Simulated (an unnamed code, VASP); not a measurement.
# Cross-check of MnAs between VASP and the unnamed code, part 2 of 2

Wanted: the spread between two codes on one cell, functional and k mesh. The cell is taken from a series of VASP runs on this material, whose earlier steps may have relaxed, scaled or displaced it; both programs get it as it stands.

VASP 6.6.1 and the unnamed code.

So far: The starting structure; VASP: relaxation of cell and atoms, PBEsol.

### Step 3. The unnamed code: relaxation of cell and atoms, PBEsol

Level of this step: the unnamed code beside VASP: Kohn-Sham DFT, plane waves, PBEsol (unnamed code).

The unnamed code runs on its default PAW (the set named soft_2) files.

The same cell, functional, mesh and smearing now go to the unnamed code, which takes its cutoff from its data sets.

input.yaml

```yaml
crystal:
  lattice:
    - [3.5817256198, 0.0, 0.0]
    - [-1.7908628099, 3.1018653761, 0.0]
    - [0.0, 0.0, 5.3402057866]
  atoms:
    - { symbol: As, position: [0.3333333333, 0.6666666667, 0.25] }
    - { symbol: As, position: [0.6666666667, 0.3333333333, 0.75] }
    - { symbol: Mn, position: [0.0, 0.0, 0.5], spin: 4.0 }
    - { symbol: Mn, position: [0.0, 0.0, 0.0], spin: 4.0 }
hamiltonian:
  xc: pbesol
  pseudopotentials: { kind: paw }
magnetization:
  spin_polarized: true
kpoints:
  mp_grid: { grid: [12, 12, 6] }
scf:
  occupations: { method: methfessel_paxton, width: 0.15 }
relax:
  f_tol: 0.01
  max_steps: 60
  cell: { stress_tol: 0.05 }
output:
  forces: true
  stress: true
```

Launch:

```console
$ dft run input.yaml --threads 4 --pin off --max-ram 9216MiB --backend cpu --events-out ev --progress --plain --runs-dir out
```

Numbers of over 12 decimals in the logs are rounded to 6 here.

What it wrote:

```text
Engine: dft, aarch64-unknown-linux-gnu
Pseudopotentials: kind: paw
Pseudopotential: As, paw, valence charge 15, recommended cutoff 420 eV (normal), As.paw
Pseudopotential: Mn, paw, valence charge 15, recommended cutoff 420 eV (normal), Mn.paw
Functional definition: PBEsol
  exchange = pbesol_x
  correlation = pbesol_c
Crystal: 4 atoms, lattice volume = 59.330 Å³
Basis set: ecut = 420 eV, 1139 PW (Γ), exchange–correlation on 48×48×72 points (8 copies of the dense FFT grid, shifted against one another)
Bands: 41, of which v1, the nominal top of the filled ones, is band 30 counted from 1 (29 counted from 0)
Symmetry: 24 space group operations
Space group: P63/mmc (ITA 194), of the structure as read, at distance tolerance 3.9e-5 Å
Magnetic group: BNS 194.263 (UNI 1493), of the structure as read, at distance tolerance 3.9e-5 Å
k-points: 76 of 864
Non-local potential: As, projectors of the file, l = 0: 2, l = 1: 2, l = 2: 3, l = 3: 1
Non-local potential: Mn, projectors of the file, l = 0: 3, l = 1: 2, l = 2: 3, l = 3: 1
PAW form: soft (Blöchl's): semilocal exchange-correlation on the pseudo side does not see the compensation charge
PAW frozen core: As, regenerated for the run's functional, and the local potential with it (the file was generated under x = pbe(κ = 0.804, μ = 0.219515), c = pbe(β = 0.066725))
PAW frozen core: Mn, regenerated for the run's functional, and the local potential with it (the file was generated under x = pbe(κ = 0.804, μ = 0.219515), c = pbe(β = 0.066725))
PAW one-centre angular grid: As, 590 points (default); XC on 64 Gauss nodes
PAW one-centre angular grid: Mn, 590 points (default); XC on 64 Gauss nodes
Initial density: superposition of atomic densities (chi_scale 0.1, normalization cell)
Starting moments: Σ|m| = 8 μB on 2 of 4 sites
Initial wavefunctions: pseudopotential atomic-orbital guess
Functional: x = pbesol(κ = 0.804, μ = 0.123457), c = pbesol(β = 0.046)
iter 1 solved again at ethr=1.71e-3 eV; its pass at ethr=3.10e-3 eV (dr2=1.03e0 eV) is discarded
SCF iter   1: F=—  HF=-17362.675939 eV  |F-HF|=—  |Δ(HF+E_count)|=         —  Δρ=4.56e-2 (↑4.56e-2 ↓2.38e-2)  dr2=1.03e0  dr2_m=4.29e-1  M=6.600 μB ∫|m|=7.150 μB  β_m=0.30  ethr=1.71e-3  ⟨swp⟩=1.0  Hψ=28500  notcnv=0
Mixer restart at iter 1: flushing history
preconditioner: auto → Kerker (q_TF=auto, 2.733 Å⁻¹)  [metal: Δε(μ)=0.007 eV  Ē_g=9.420 eV  σ=0.150 eV  W_gap=0.03  n_scr=22 (ndim 8)  ℏωp=23.6 eV  f_vac=0.000  D(μ)=2.27/eV (n_scr^D=22)]
spin=Collinear: Kerker preconditioning applied to the charge; magnetization (m = ρ↑ − ρ↓) channel mixes plain (no charge-response kernel on spin).
SCF iter   2: F=—  HF=-17362.620584 eV  |F-HF|=—  |Δ(HF+E_count)|=   5.54e-2  Δρ=2.39e-2 (↑2.32e-2 ↓2.39e-2)  dr2=2.92e-1  dr2_m=2.25e-1  M=6.456 μB ∫|m|=7.069 μB  β_m=0.46  ethr=1.71e-3  ⟨swp⟩=2.1  Hψ=8142  notcnv=0
SCF iter   3: F=—  HF=-17363.398491 eV  |F-HF|=—  |Δ(HF+E_count)|=         —  Δρ=5.51e-2 (↑5.51e-2 ↓3.91e-2)  dr2=2.47e-1  dr2_m=1.16e0  M=5.421 μB ∫|m|=5.967 μB  β_m=1.00  ethr=4.87e-4  ⟨swp⟩=2.0  Hψ=8329  notcnv=0  defer=286
Mixer restart at iter 3: flushing history
SCF iter   4: F=—  HF=-17364.462759 eV  |F-HF|=—  |Δ(HF+E_count)|=    1.06e0  Δρ=3.76e-2 (↑3.76e-2 ↓2.37e-2)  dr2=2.12e0  dr2_m=2.91e-2  M=5.418 μB ∫|m|=6.050 μB  β_m=0.46  ethr=8.33e-5  ⟨swp⟩=2.6  Hψ=12961  notcnv=0  defer=327
SCF iter   5: F=—  HF=-17364.499538 eV  |F-HF|=—  |Δ(HF+E_count)|=   3.68e-2  Δρ=1.61e-2 (↑1.18e-2 ↓1.61e-2)  dr2=1.74e-1  dr2_m=8.76e-2  M=5.100 μB ∫|m|=5.661 μB  β_m=0.47  ethr=8.33e-5  ⟨swp⟩=3.1  Hψ=14691  notcnv=0  defer=550
SCF iter   6: F=—  HF=-17364.490755 eV  |F-HF|=—  |Δ(HF+E_count)|=   8.78e-3  Δρ=1.24e-2 (↑7.07e-3 ↓1.24e-2)  dr2=1.33e-1  dr2_m=4.04e-2  M=5.050 μB ∫|m|=5.605 μB  β_m=0.40  ethr=8.33e-5  ⟨swp⟩=2.1  Hψ=7859  notcnv=0  defer=544
SCF iter   7: F=—  HF=-17364.467780 eV  |F-HF|=—  |Δ(HF+E_count)|=   2.30e-2  Δρ=7.60e-3 (↑7.60e-3 ↓4.07e-3)  dr2=1.56e-2  dr2_m=1.47e-2  M=4.931 μB ∫|m|=5.462 μB  β_m=0.80  ethr=8.33e-5  ⟨swp⟩=2.0  Hψ=9173  notcnv=0  defer=547
SCF iter   8: F=—  HF=-17364.461845 eV  |F-HF|=—  |Δ(HF+E_count)|=   5.94e-3  Δρ=7.02e-4 (↑7.02e-4 ↓5.31e-4)  dr2=9.05e-4  dr2_m=7.90e-5  M=4.958 μB ∫|m|=5.485 μB  β_m=0.75  ethr=2.59e-5  ⟨swp⟩=2.0  Hψ=12655  notcnv=0  defer=543
SCF iter   9: F=—  HF=-17364.461696 eV  |F-HF|=—  |Δ(HF+E_count)|=   1.49e-4  Δρ=8.17e-4 (↑8.17e-4 ↓2.91e-4)  dr2=6.84e-4  dr2_m=8.19e-5  M=4.962 μB ∫|m|=5.489 μB  β_m=0.87  ethr=1.51e-6  ⟨swp⟩=2.5  Hψ=10343  notcnv=0  defer=545
SCF iter  10: F=—  HF=-17364.445026 eV  |F-HF|=—  |Δ(HF+E_count)|=         —  Δρ=7.97e-4 (↑3.54e-4 ↓7.97e-4)  dr2=2.11e-4  dr2_m=1.64e-4  M=4.975 μB ∫|m|=5.496 μB  β_m=0.87  ethr=1.14e-6  ⟨swp⟩=2.4  Hψ=8743  notcnv=0  defer=543
Mixer restart at iter 10: flushing history
iteration 10: the input's own smearing fills from here on; a Gaussian of 0.15 eV has filled iterations ahead of it
SCF iter  11: F=—  HF=-17364.445084 eV  |F-HF|=—  |Δ(HF+E_count)|=   5.84e-5  S|Δr|=    0.00e0  Δρ=7.40e-4 (↑7.40e-4 ↓1.12e-4)  dr2=2.35e-4  dr2_m=7.98e-5  M=4.981 μB ∫|m|=5.504 μB  β_m=0.94  ethr=3.52e-7  ⟨swp⟩=2.5  Hψ=10342  notcnv=0  defer=543
SCF iter  12: F=—  HF=-17364.445175 eV  |F-HF|=—  |Δ(HF+E_count)|=   9.04e-5  S|Δr|=    0.00e0  Δρ=7.21e-4 (↑4.86e-4 ↓7.21e-4)  dr2=7.40e-4  dr2_m=1.12e-5  M=4.987 μB ∫|m|=5.509 μB  β_m=0.74  ethr=3.52e-7  ⟨swp⟩=2.0  Hψ=10262  notcnv=0  defer=543
SCF iter  13: F=—  HF=-17364.445071 eV  |F-HF|=—  |Δ(HF+E_count)|=   1.04e-4  S|Δr|=    0.00e0  Δρ=1.60e-4 (↑1.60e-4 ↓7.39e-5)  dr2=3.07e-5  dr2_m=1.17e-6  M=4.990 μB ∫|m|=5.514 μB  β_m=0.70  ethr=3.52e-7  ⟨swp⟩=2.0  Hψ=10051  notcnv=0  defer=543
SCF iter  14: F=—  HF=-17364.445067 eV  |F-HF|=—  |Δ(HF+E_count)|=   3.31e-6  S|Δr|=    0.00e0  Δρ=6.61e-5 (↑6.61e-5 ↓1.70e-5)  dr2=3.52e-6  dr2_m=3.93e-7  M=4.991 μB ∫|m|=5.515 μB  β_m=0.72  ethr=5.12e-8  ⟨swp⟩=2.4  Hψ=9002  notcnv=0  defer=543
SCF iter  15: F=—  HF=-17364.445067 eV  |F-HF|=—  |Δ(HF+E_count)|=   3.91e-7  S|Δr|=    0.00e0  Δρ=1.17e-5 (↑5.69e-6 ↓1.17e-5)  dr2=1.16e-7  dr2_m=9.67e-9  M=4.992 μB ∫|m|=5.516 μB  β_m=0.86  ethr=5.87e-9  ⟨swp⟩=2.2  Hψ=7331  notcnv=0  defer=543
SCF iter  16: F=-17364.445067 eV  HF=-17364.445067 eV  |F-HF|=1.35e-10  |Δ(HF+E_count)|=   2.59e-8  S|Δr|=    0.00e0  Δρ=2.01e-6 (↑1.35e-6 ↓2.01e-6)  dr2=3.56e-9  dr2_m=7.34e-10  M=4.992 μB ∫|m|=5.516 μB  ethr=1.67e-10  ⟨swp⟩=3.7  Hψ=16772  notcnv=0
SCF 1 converged in 16 iterations: F = -17364.445067 eV  dr2 = 3.56e-9
  greatest PAW one-centre occupation: 1.002 electrons in one spin orbital (limit 2), on the Mn atom at site 2 (counted from 0), in its partial waves of l = 1
relax step   1: F+E_penalty+E_count = -17364.44506694 eV  Δ(F+E_penalty+E_count) = +0.000e0 eV  max|allowed force component| = 3.701e-17 eV/Å  Δτ_max = 0.0000 Å  P = -0.271 GPa  Ω = 59.330 Å³  (16 SCF iters, dr2 threshold 1.00e-7 eV, accepted)
[...]
relax step   2: F+E_penalty+E_count = -17364.44520656 eV  Δ(F+E_penalty+E_count) = -1.396e-4 eV  max|allowed force component| = 5.551e-17 eV/Å  Δτ_max = 0.0000 Å  P = -0.136 GPa  Ω = 59.240 Å³  energy of the carried Pulay correction = +2.023e-5 eV  (5 SCF iters, dr2 threshold 2.54e-7 eV, accepted)
[...]
relax step   3: F+E_penalty+E_count = -17364.44526668 eV  Δ(F+E_penalty+E_count) = -6.012e-5 eV  max|allowed force component| = 2.313e-17 eV/Å  Δτ_max = 0.0000 Å  P = -0.001 GPa  Ω = 59.149 Å³  energy of the carried Pulay correction = +4.046e-5 eV  (5 SCF iters, dr2 threshold 5.66e-8 eV, accepted)
[...]
relax step   4: F+E_penalty+E_count = -17364.44522680 eV  Δ(F+E_penalty+E_count) = +3.988e-5 eV  max|allowed force component| = 2.486e-17 eV/Å  Δτ_max = 0.0000 Å  P = -0.003 GPa  Ω = 59.149 Å³  stress off target by 4.16e-3 GPa  SCF on the basis re-selected at this cell (its energy is not comparable with the rows above)  (7 SCF iters)
basis re-selected at this cell: Δ(F+E_penalty+E_count) = +3.988e-5 eV, ΔP = -0.001 GPa vs the last step (what re-selecting the basis moved, of the pressure what is left beyond the Pulay correction that the steps carried, after the strain that the cell walked since its last selection, with what the two solves' SCF thresholds leave and, on support functions, any second-order correction that the steps lacked; it is no m [...]
SCF converged after 7 iterations
Stability not checked: this state was not tested for a lower state beside it, because cold or Methfessel-Paxton smearing, or corrected tetrahedra, fill the levels in a way that the test cannot read (fill_not_monotonic; see scf.lower_state_search)
Magnetization: 4.9568 μB (32.4784 up, 27.5216 down)
Absolute magnetization: 5.4724 μB (∫|ρ↑−ρ↓|, with the PAW one-centre terms)
Spin contamination: 0.1351 ħ² per cell (⟨S²⟩ above its minimum at these occupations)
Per-site moments (μB) at R_I (Å): [(-0.079419, 1.014330), (-0.079419, 1.014330), (2.446092, 1.014330), (2.446092, 1.014330)]
Free energy (F): -17364.445227 eV
Harris-Foulkes:  -17364.445227 eV  (|F-HF|=0.00e0)
Internal energy: -17364.444560 eV  (E = F + TS)
E sigma→0 (E₀):  -17364.445060 eV
Entropy (-TS):   -0.000667 eV (-0.167 meV/atom)
Fermi energy:    15.531697 eV
--- Per-component energies (eV) ---
  E_band       = -784.653804
  E_kinetic    = 824.976152
  E_local      = -6625.287100  (includes V_loc(G=0)·N_el)
  E_nonlocal   = -844.695839
  E_hartree    = 3227.703366
  E_xc         = -386.209139
  E_vxc        = -452.933179  (∫ρ·V_xc dr)
  E_paw        = -6132.180014  (= ΣΔE_a)
  E_vpaw       = -142.120647  (= ΣTr[D̂ρ^β])
  E_aug_tail   = -0.000000  (compensation charges beyond the density's cutoff)
  E_ewald      = -7431.024143
  E_core_change = 2.272158  (= ΣΔE_core)
  E_smearing   = -0.000667  (= −TS)
  E_closure    = -0.000000  (closes the sum)
  Σ components = -17364.445227   (vs F -17364.445227, Δ=0.00e0)
--- Forces (eV/Å), atoms counted from 1 ---
  atom   1  As    -0.00000000    -0.00000000    -0.00000000
  atom   2  As    -0.00000000     0.00000000     0.00000000
  atom   3  Mn    -0.00000000     0.00000000     0.00000000
  atom   4  Mn     0.00000000    -0.00000000     0.00000000
  max |Σ_I F_I| component: 9.25e-18 eV/Å
--- Stress (GPa, compression-positive) ---
       -0.004164       0.000000       0.000000
        0.000000      -0.004164       0.000000
        0.000000       0.000000       0.000513
  P = ⅓ Tr σ = -0.0026 GPa (-0.026 kbar)
--- Relaxed structure (3 steps of the walk, 3 accepted, 1 SCFs on fresh bases) ---
  F+E_penalty+E_count = -17364.44522680 eV   max|allowed force component| = 2.486e-17 eV/Å   (the final SCF, on the basis selected at the relaxed cell)
  cell:  # Å, volume = 59.1495 Å³
    - [3.578763, 0.0, 0]
    - [-1.789381, 3.099300, 0]
    - [0, 0, 5.332789]
  atoms:
    - { symbol: As, position: [0.333333, 0.666667, 0.25] }
    - { symbol: As, position: [0.666667, 0.333333, 0.750000] }
    - { symbol: Mn, position: [0, 0, 0.5] }
    - { symbol: Mn, position: [0, 0, 0] }
```

The job ended after 19 s (4 threads of Arm Neoverse V2, shared host; peak memory 0.58 GiB).

### Step 4. Differences

Known differences besides the potentials themselves: both relaxations stop at a tolerance, which leaves soft axes loose, and VASP keeps its plane-wave basis; the data sets hold 60 valence electrons in the unnamed code (default PAW (the set named soft_2) files) and 36 in VASP; the cutoff is 420 eV in the unnamed code and 450 eV in VASP; the unnamed code makes its cores anew for this functional, VASP keeps those of its PBE data sets; the unnamed code adds a Pulay correction to the stress that steers its cell, VASP none; site moments are counted in spheres of each program's own size. Total energies have different zeros and are not compared.

Compared:

```tsv
quantity	unnamed code	VASP	difference
volume (Å³)	59.15	59.14	+0.02 %
edge a after relaxation, in the typed setting (Å)	3.579	3.578	+0.02 %
edge c after relaxation, in the typed setting (Å)	5.333	5.334	-0.02 %
total moment (μB)	4.96	4.94	+0.02
moment on Mn3 (μB)	2.45	2.51	-0.07
moment on Mn4 (μB)	2.45	2.51	-0.07
moment on As1 (μB)	-0.08	-0.09	+0.01
moment on As2 (μB)	-0.08	-0.09	+0.01
```

The walks stopped with 0.00 GPa left in the unnamed code and 0.00 GPa in VASP; each walk ends within a tolerance, so the volume difference is uncertain by about these residues over the bulk modulus, most in soft cells.

### Step 5. VASP: relaxation of cell and atoms, r2SCAN with rVV10

The relaxed volume is the usual yardstick between codes: its relative difference is about their pressure difference at one cell divided by the bulk modulus. The cell compared in this pair holds 68.36 Å³, against 59.33 Å³ for the pair before.

INCAR

```
SYSTEM = MnAs
PREC = Accurate
ENCUT = 450
EDIFF = 1E-06
NELM = 100
ISMEAR = 1
SIGMA = 0.15
LREAL = .FALSE.
ALGO = Normal
METAGGA = R2SCAN
LUSE_VDW = .TRUE.
IVDW_NL = 2
BPARAM = 11.95
CPARAM = 0.0093
LASPH = .TRUE.
NBANDS = 31
ISPIN = 2
MAGMOM = 0 0 4 4
LMAXMIX = 4
LORBIT = 11
LWAVE = .FALSE.
LCHARG = .FALSE.
KPAR = 8
IBRION = 2
NSW = 50
ISIF = 3
EDIFFG = -0.006
```

POSCAR

```
MnAs
1.0
    3.7303314112      0.0000000000      0.0000000000
   -1.8651657056      3.2305617666      0.0000000000
    0.0000000000      0.0000000000      5.6725506964
As Mn
2 2
Direct
    0.3333333333      0.6666666667      0.2500000000
    0.6666666667      0.3333333333      0.7500000000
    0.0000000000      0.0000000000      0.5000000000
    0.0000000000      0.0000000000      0.0000000000
```

KPOINTS

```
Automatic mesh
0
Gamma
12 12 6
0 0 0
```

The projector-augmented-wave data sets are As and Mn_pv (PBE family, release 64).

Launch:

```console
$ mpirun -np 8 vasp_std
```

What it wrote:

```text
[banner, memory and clock lines left out]
running    8 mpi-ranks, on    1 nodes
[...]
[... a notice as in an earlier step ...]

|                                                                             |
|               ----> ADVICE to this user running VASP <----                  |
|                                                                             |
|     You have switched on vdW-DFT.                                           |
|     This routine was written and supplied by Jiri Klimes. We recommend      |
|     that you carefully read and cite the following publications:            |
|       J. Klimes, D.R. Bowler, A. Michelides                                 |
|          J. Phys.: Cond Matt. 22 022201 (2010)                              |
|       J. Klimes, D.R. Bowler, A. Michelides                                 |
|          Phys. Rev. B. 83, 195131 (2011)                                    |
|     and references therein.                                                 |
[...]
Total rVV10 correction in eV:      0.8597010    40.5771776
Total rVV10 correction in eV:      0.8597010    40.5771776
Total rVV10 correction in eV:      0.8597010    40.5771776
DAV:  18    -0.599984252462E+02    0.78250E-07   -0.60935E-08  4985   0.150E-03
Total rVV10 correction in eV:      0.8597007    40.5771776
Total rVV10 correction in eV:      0.8597007    40.5771776
Total rVV10 correction in eV:      0.8597007    40.5771776
Total rVV10 correction in eV:      0.8597007    40.5771776
Total rVV10 correction in eV:      0.8597007    40.5771776
Total rVV10 correction in eV:      0.8597007    40.5771776
Total rVV10 correction in eV:      0.8597007    40.5771776
Total rVV10 correction in eV:      0.8597007    40.5771776
Total rVV10 correction in eV:      0.8597010    40.5771776
Total rVV10 correction in eV:      0.8597010    40.5771776
Total rVV10 correction in eV:      0.8597010    40.5771776
Total rVV10 correction in eV:      0.8597010    40.5771776
Total rVV10 correction in eV:      0.8597010    40.5771776
Total rVV10 correction in eV:      0.8597010    40.5771776
Total rVV10 correction in eV:      0.8597010    40.5771776
Total rVV10 correction in eV:      0.8597010    40.5771776
   1 F= -.59998425E+02 E0= -.59997923E+02  d E =-.599984E+02  mag=     7.2305
[...]
reached required accuracy - stopping structural energy minimisation
```

OUTCAR, selected parts (step 5):

```text
  Total       -0.0006888     -0.0006888     -0.0098369      0.0000000      0.0000000      0.0000000
  in kB       -0.0161426     -0.0161426     -0.2305490      0.0000000      0.0000000      0.0000000
  external PRESSURE =      -0.0876114 kB  Pullay stress =       0.0000000 kB

 POSITION                                       TOTAL-FORCE (eV/Angst)
 -----------------------------------------------------------------------------------
     -0.00000      2.15371      1.41814        -0.000000      0.000000      0.000000
      1.86517      1.07685      4.25441         0.000000     -0.000000      0.000000
      0.00000      0.00000      2.83628         0.000000      0.000000      0.000000
      0.00000      0.00000      0.00000         0.000000      0.000000      0.000000
 -----------------------------------------------------------------------------------
    total drift:                               -0.000000      0.000000     -0.000000

  FREE ENERGIE OF THE ION-ELECTRON SYSTEM (eV)
  ---------------------------------------------------
  free  energy   TOTEN  =       -59.9984252462 eV

  energy  without entropy=      -59.9969189790  energy(sigma->0) =      -59.99792316

 magnetization (x)
# of ion       s       p       d       tot
------------------------------------------
    1        0.019  -0.194   0.009  -0.166
    2        0.019  -0.194   0.009  -0.166
    3        0.042   0.034   3.650   3.726
    4        0.042   0.034   3.650   3.726
--------------------------------------------------
tot          0.122  -0.320   7.318   7.121

[... 2 parts as in an earlier step ...]

[... 2 further parts left out ...]
[key lines of the parts left out:]
E-fermi :   6.8236
```

### Step 6. The unnamed code: relaxation of cell and atoms, r2SCAN with rVV10

The same cell, functional, mesh and smearing now go to the unnamed code, which takes its cutoff from its data sets.

The cell is taken from a series of VASP runs on this material, whose earlier steps may have relaxed, scaled or displaced it; both programs get it as it stands.

input.yaml, the sections that differ from step 3:

```yaml
crystal:
  lattice:
    - [3.7303314112, 0.0, 0.0]
    - [-1.8651657056, 3.2305617666, 0.0]
    - [0.0, 0.0, 5.6725506964]
  atoms:
    - { symbol: As, position: [0.3333333333, 0.6666666667, 0.25] }
    - { symbol: As, position: [0.6666666667, 0.3333333333, 0.75] }
    - { symbol: Mn, position: [0.0, 0.0, 0.5], spin: 4.0 }
    - { symbol: Mn, position: [0.0, 0.0, 0.0], spin: 4.0 }
hamiltonian:
  xc: r2scan
  pseudopotentials: { kind: paw }
  dispersion: rvv10
# magnetization, kpoints, scf, relax, output: as in step 3
```

Launch:

```console
$ dft run input.yaml --threads 4 --pin off --max-ram 9216MiB --backend cpu --events-out ev --progress --plain --runs-dir out
```

What it wrote:

```text
[...]
Crystal: 4 atoms, lattice volume = 68.360 Å³
Basis set: ecut = 500 eV, 1725 PW (Γ), exchange–correlation on 128×128×192 points (64 copies of the dense FFT grid, shifted against one another)
Bands: 41, of which v1, the nominal top of the filled ones, is band 30 counted from 1 (29 counted from 0)
Symmetry: 24 space group operations
[...]
--- Relaxed structure (2 steps of the walk, 2 accepted, 1 SCFs on fresh bases) ---
[...]
cell:  # Å, volume = 68.2693 Å³
    - [3.727785, 0.0, 0]
    - [-1.863892, 3.228356, 0]
    - [0, 0, 5.672740]
  atoms:
    - { symbol: As, position: [0.333333, 0.666667, 0.25] }
    - { symbol: As, position: [0.666667, 0.333333, 0.75] }
    - { symbol: Mn, position: [0, 0, 0.5] }
    - { symbol: Mn, position: [0, 0, 0.0] }
[key lines of the parts left out:]
SCF converged after 7 iterations
Magnetization: 7.2182 μB (33.6091 up, 26.3909 down)
Free energy (F): -17534.786926 eV
Fermi energy:    13.251348 eV
P = ⅓ Tr σ = -0.0378 GPa (-0.378 kbar)
```

Wall time 50 s (4 threads); peak memory 0.92 GiB.

### Step 7. Side by side

What differs besides the data sets and the points named for the pairs above, as far as they apply: VASP keeps PBE cores, the unnamed code makes them for the functional; the cutoff is 500 eV in the unnamed code and 450 eV in VASP. Total energies have different zeros and are not compared.

The two programs side by side:

```tsv
quantity	unnamed code	VASP	difference
volume (Å³)	68.27	68.36	-0.13 %
edge a after relaxation, in the typed setting (Å)	3.728	3.730	-0.07 %
edge c after relaxation, in the typed setting (Å)	5.673	5.673	+0.00 %
total moment (μB)	7.22	7.23	-0.01
moment on Mn3 (μB)	3.67	3.73	-0.05
moment on Mn4 (μB)	3.67	3.73	-0.05
moment on As1 (μB)	-0.16	-0.17	0.00
moment on As2 (μB)	-0.16	-0.17	0.00
```

The walks stopped with -0.04 GPa left in the unnamed code and -0.01 GPa in VASP; each walk ends within a tolerance, so the volume difference is uncertain by about these residues over the bulk modulus, most in soft cells.

### Step 8. Outcome

```
difference in edge c after relaxation, in the typed setting (relaxation of cell and atoms, PBEsol) : -0.022 %
difference in volume (relaxation of cell and atoms, r2SCAN with rVV10)                             : -0.13 %
```

What this shows: The difference in volume is -0.13 % (relaxation of cell and atoms, r2SCAN with rVV10), within the 1.2 % picked in this series as the mark of a large difference, as far as the stopping tolerances let one tell. How closely two codes agree says nothing of how well the functional describes the real material.

[Lines on the potential files, build, host, timing and source positions are cut from VASP's logs without a mark.]

[Logs are printed without paths, hosts, clocks, repeated set-up lines and the standing remarks that a program may print on its own settings, such as how far it seeks lower states.]

[Hosts, paths, dates, database ids (printed as entryN), source tags and the programs' standing remarks are cut or masked in the printed files.]
